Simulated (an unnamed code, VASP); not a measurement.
# AlCo: VASP beside the unnamed code

One calculation is typed for both programs; each brings its own data sets. How far apart do they land? The cell is taken from a series of runs on this material, whose earlier steps may have relaxed, scaled, displaced or heated it; both programs get it as it stands.

Program: the unnamed code. Level of theory: plane waves, with VASP 6.6.1 beside it; PBEsol. Results are calculated unless marked as measured.

## 1. The starting structure

Symmetry: P4/mmm, No. 123, tetragonal system. Conventional cell: a = 2.738 Å, b = 2.738 Å, c = 2.921 Å, α = 90.00°, β = 90.00°, γ = 90.00°. Nearest to Al lie 8 Co at 2.42 Å. Nearest to Co lie 8 Al at 2.42 Å. Farther neighbours are not listed.

## 2. The unnamed code: zone-centre phonons, PBEsol

The unnamed code runs on its PAW soft_1 files.

Second derivatives magnify differences that forces hide, and they need a tight electronic threshold.

input.yaml reads:

```yaml
crystal:
  lattice:
    - [2.7375426607, 0.0, 0.0]
    - [0.0, 2.7375426607, 0.0]
    - [0.0, 0.0, 2.9206504611]
  atoms:
    - { symbol: Al, position: [0.0, 0.0, 0.0] }
    - { symbol: Co, position: [0.5, 0.5, 0.5] }
kpoints:
  mp_grid: { grid: [16, 16, 16] }
hamiltonian:
  xc: pbesol
  pseudopotentials: { kind: paw, paw: { folder: soft_1 }, xc_functional: pbe }
scf:
  occupations: { method: methfessel_paxton, width: 0.2 }
output:
  eigenvalues: true
phonons:
  method: dfpt
```

Command:

```bash
> dft run input.yaml --threads 4 --pin off --max-ram 10240MiB --backend cpu --events-out ev --progress --plain --runs-dir out
```

Numbers of over 12 decimals in the logs are rounded to 6 here.

The program printed:

```text
zone centre: on kpoints.mp_grid the ground state, and the responses unless they are solved on pairs of k-points, stand on 729 of the mesh's 4096 k-points, reduced under 8 symmetry operations, with k and −k counted as one. Each operation leaves every solved displacement unchanged or reverses it
Engine: dft, aarch64-unknown-linux-gnu
Pseudopotentials: kind: paw
Pseudopotential: Al, paw, valence charge 3, recommended cutoff 420 eV (normal), soft_1/Al.paw
Pseudopotential: Co, paw, valence charge 17, recommended cutoff 420 eV (normal), soft_1/Co.paw
Functional definition: PBEsol
  exchange = pbesol_x
  correlation = pbesol_c
Crystal: 2 atoms, lattice volume = 21.888 Å³
Basis set: ecut = 420 eV, 453 PW (Γ), exchange–correlation on 40×40×40 points (8 copies of the dense FFT grid, shifted against one another)
Bands: 14, of which v1, the nominal top of the filled ones, is band 10 counted from 1 (9 counted from 0)
Symmetry: 16 space group operations
k-points: 729 of 4096 (irreducible under 8 space group operations)
Non-local potential: Al, projectors of the file, l = 0: 2, l = 1: 2, l = 2: 1
Non-local potential: Co, projectors of the file, l = 0: 3, l = 1: 2, l = 2: 3, l = 3: 1
PAW form: soft (Blöchl's): semilocal exchange-correlation on the pseudo side does not see the compensation charge
PAW frozen core: Al, regenerated for the run's functional, and the local potential with it (the file was generated under x = pbe(κ = 0.804, μ = 0.219515), c = pbe(β = 0.066725))
PAW frozen core: Co, regenerated for the run's functional, and the local potential with it (the file was generated under x = pbe(κ = 0.804, μ = 0.219515), c = pbe(β = 0.066725))
PAW one-centre angular grid: Al, 110 points (default); XC on 64 Gauss nodes
PAW one-centre angular grid: Co, 590 points (default); XC on 64 Gauss nodes
Initial density: superposition of atomic densities (chi_scale 0.1, normalization cell, long waves kept (reshape's long-wave potential 0.00 eV rms))
Initial wavefunctions: pseudopotential atomic-orbital guess
Functional: x = pbesol(κ = 0.804, μ = 0.123457), c = pbesol(β = 0.046)
SCF iter   1: F=—  HF=-5618.946386 eV  |F-HF|=—  |Δ(HF+E_count)|=         —  Δρ=6.68e-2  dr2=8.42e-1  ethr=3.10e-3  ⟨swp⟩=4.1  Hψ=46408  notcnv=0
preconditioner: auto → none  [metal: Δε(μ)=0.002 eV  Ē_g=8.884 eV  σ=0.200 eV  W_gap=0.01  n_scr=6 (ndim 8)  ℏωp=27.5 eV  f_vac=0.000  D(μ)=0.86/eV (n_scr^D=6)  sad-step TF]
SCF iter   2: F=—  HF=-5618.933393 eV  |F-HF|=—  |Δ(HF+E_count)|=   1.30e-2  S|Δr|=    0.00e0  Δρ=7.44e-2  dr2=1.06e0  ethr=3.10e-3  ⟨swp⟩=1.0  Hψ=16064  notcnv=0
SCF iter   3: F=—  HF=-5618.746858 eV  |F-HF|=—  |Δ(HF+E_count)|=   1.87e-1  S|Δr|=    0.00e0  Δρ=1.49e-2  dr2=3.97e-2  ethr=3.10e-3  ⟨swp⟩=2.1  Hψ=13753  notcnv=0
SCF iter   4: F=—  HF=-5618.739428 eV  |F-HF|=—  |Δ(HF+E_count)|=   7.43e-3  S|Δr|=    0.00e0  Δρ=6.64e-4  dr2=7.63e-5  ethr=1.98e-4  ⟨swp⟩=1.1  Hψ=15595  notcnv=0  defer=17
SCF iter   5: F=—  HF=-5618.739436 eV  |F-HF|=—  |Δ(HF+E_count)|=   7.77e-6  S|Δr|=    0.00e0  Δρ=2.26e-4  dr2=1.00e-5  ethr=3.81e-7  ⟨swp⟩=2.0  Hψ=14533  notcnv=0  defer=17
SCF iter   6: F=—  HF=-5618.739434 eV  |F-HF|=—  |Δ(HF+E_count)|=   1.71e-6  S|Δr|=    0.00e0  Δρ=5.60e-5  dr2=3.61e-7  ethr=5.00e-8  ⟨swp⟩=1.7  Hψ=12096  notcnv=0  defer=17
SCF iter   7: F=—  HF=-5618.739430 eV  |F-HF|=—  |Δ(HF+E_count)|=   3.80e-6  S|Δr|=    0.00e0  Δρ=2.93e-6  dr2=1.46e-9  ethr=1.80e-9  ⟨swp⟩=2.3  Hψ=14647  notcnv=0  defer=17
SCF iter   8: F=—  HF=-5618.739430 eV  |F-HF|=—  |Δ(HF+E_count)|=  4.35e-10  S|Δr|=    0.00e0  Δρ=8.84e-7  dr2=5.17e-11  ethr=7.29e-12  ⟨swp⟩=2.1  Hψ=15977  notcnv=0  defer=17
SCF iter   9: F=-5618.739430 eV  HF=-5618.739430 eV  |F-HF|=8.19e-12  |Δ(HF+E_count)|=  1.36e-11  S|Δr|=    0.00e0  Δρ=2.36e-7  dr2=9.09e-12  ethr=1.00e-12  ⟨swp⟩=5.3  Hψ=43542  notcnv=0
the search or the solves at the SCF's close seem to have found levels that the self-consistency loop had missed (the run counts 3). By its estimate they hold under 1e-12 electrons; where the run keeps them, the occupations were computed again with them
SCF 1 converged in 9 iterations: F = -5618.739430 eV  dr2 = 9.09e-12
  greatest PAW one-centre occupation: 1.001 electrons in one spin orbital (limit 2), on the Co atom at site 1 (counted from 0), in its partial waves of l = 1
DFPT response loops at Γ: preconditioner auto → Kerker (q_TF=auto, 2.688 Å⁻¹) (partly filled bands, converged f_vac=0.000); β = 1.00, the filter's whole step (`scf.mixing.beta` (0.50) is not read by the response loops under this deck's `scf.mixing.preconditioner`; to damp them name `kerker` or `kerker_dos`, under which they read `scf.mixing.beta`, and type it under 1.00, their step now; both keys bind the ground state too); Broyden in place of MSR1
SCF converged after 9 iterations
Stability not checked: this state was not tested for a lower state beside it, because cold or Methfessel-Paxton smearing, or corrected tetrahedra, fill the levels in a way that the test cannot read (fill_not_monotonic; see scf.lower_state_search)
Free energy (F): -5618.739430 eV
Harris-Foulkes:  -5618.739430 eV  (|F-HF|=8.19e-12)
Internal energy: -5618.737807 eV  (E = F + TS)
E sigma→0 (E₀):  -5618.739025 eV
Entropy (-TS):   -0.001623 eV (-0.812 meV/atom)
Fermi energy:    15.213494 eV
Step filling:    the computed levels leave a gap of 0.0009 eV = 0.0 smearing widths at the electron count; against every level under it full and every level over it empty, smearing changes F+E_penalty+E_count by -0.751 meV and its σ→0 estimate by -0.345 meV
--- Per-component energies (eV) ---
  E_band       = -267.963024
  E_kinetic    = 324.333072
  E_local      = -3428.040438  (includes V_loc(G=0)·N_el)
  E_nonlocal   = 450.564109
  E_hartree    = 1551.941152
  E_xc         = -132.279629
  E_vxc        = -151.918898  (∫ρ·V_xc dr)
  E_paw        = -2000.767490  (= ΣΔE_a)
  E_vpaw       = -566.783376  (= ΣTr[D̂ρ^β])
  E_aug_tail   = -0.000028  (compensation charges beyond the density's cutoff)
  E_ewald      = -2384.696113
  E_core_change = 0.207559  (= ΣΔE_core)
  E_smearing   = -0.001623  (= −TS)
  E_closure    = 0.000000  (closes the sum)
  Σ components = -5618.739430   (vs F -5618.739430, Δ=0.00e0)
--- Band table (eV; the first three rows and the last of 729) ---
  k-point 0: bands = [... 6 lower, 12.1325, 14.3929, 14.3929, 14.6344, 19.9861, 22.3858, 22.3858, 23.9171]
  k-point 1: bands = [... 6 lower, 12.1507, 14.3605, 14.3605, 14.6376, 19.4301, 22.4824, 22.4824, 24.4631]
  k-point 2: bands = [... 6 lower, 12.2029, 14.2705, 14.2705, 14.6466, 18.3196, 22.7638, 22.7638, 24.3977]
  k-point 728: bands = [... 6 lower, 11.1389, 14.9964, 15.2519, 17.5140, 17.7703, 17.7703, 20.0024, 20.7623]
--- Phonons (Γ-DFPT): 4 representative perturbations + reference, on 729 of 4096 k-points (Σ response iterations 12) ---
  k mesh reduced under 8 symmetry operations, with k and −k counted as one. Each operation leaves every solved displacement unchanged or reverses it
  ASR residual: 1.017e-4 → 0.000e0 eV/Å²; symmetrization residual: 1.463e-6 eV/Å²
  ASR residual per site (eV/Å²): 3.92e-5 1.02e-4
  Γ frequencies (cm⁻¹): 0.00 0.00 0.00 351.43 351.43 358.69
  non-analytic LO–TO correction: not included (Born effective charges unavailable; polar crystals: no LO–TO splitting at Γ)
```

Wall time 19 s (4 threads of Arm Neoverse V2, shared host); peak memory 0.92 GiB.

(Continued in part 2 of 2.)

[Lines on the potential files, build, host, timing and source positions are cut from VASP's logs without a mark.]

[Logs are printed without paths, hosts, clocks, repeated set-up lines and the standing remarks that a program may print on its own settings, such as how far it seeks lower states.]

[Hosts, paths, dates, database ids (printed as entryN), source tags and the programs' standing remarks are cut or masked in the printed files.]

[VASP runs that did not converge can be left out without a line of their own.]
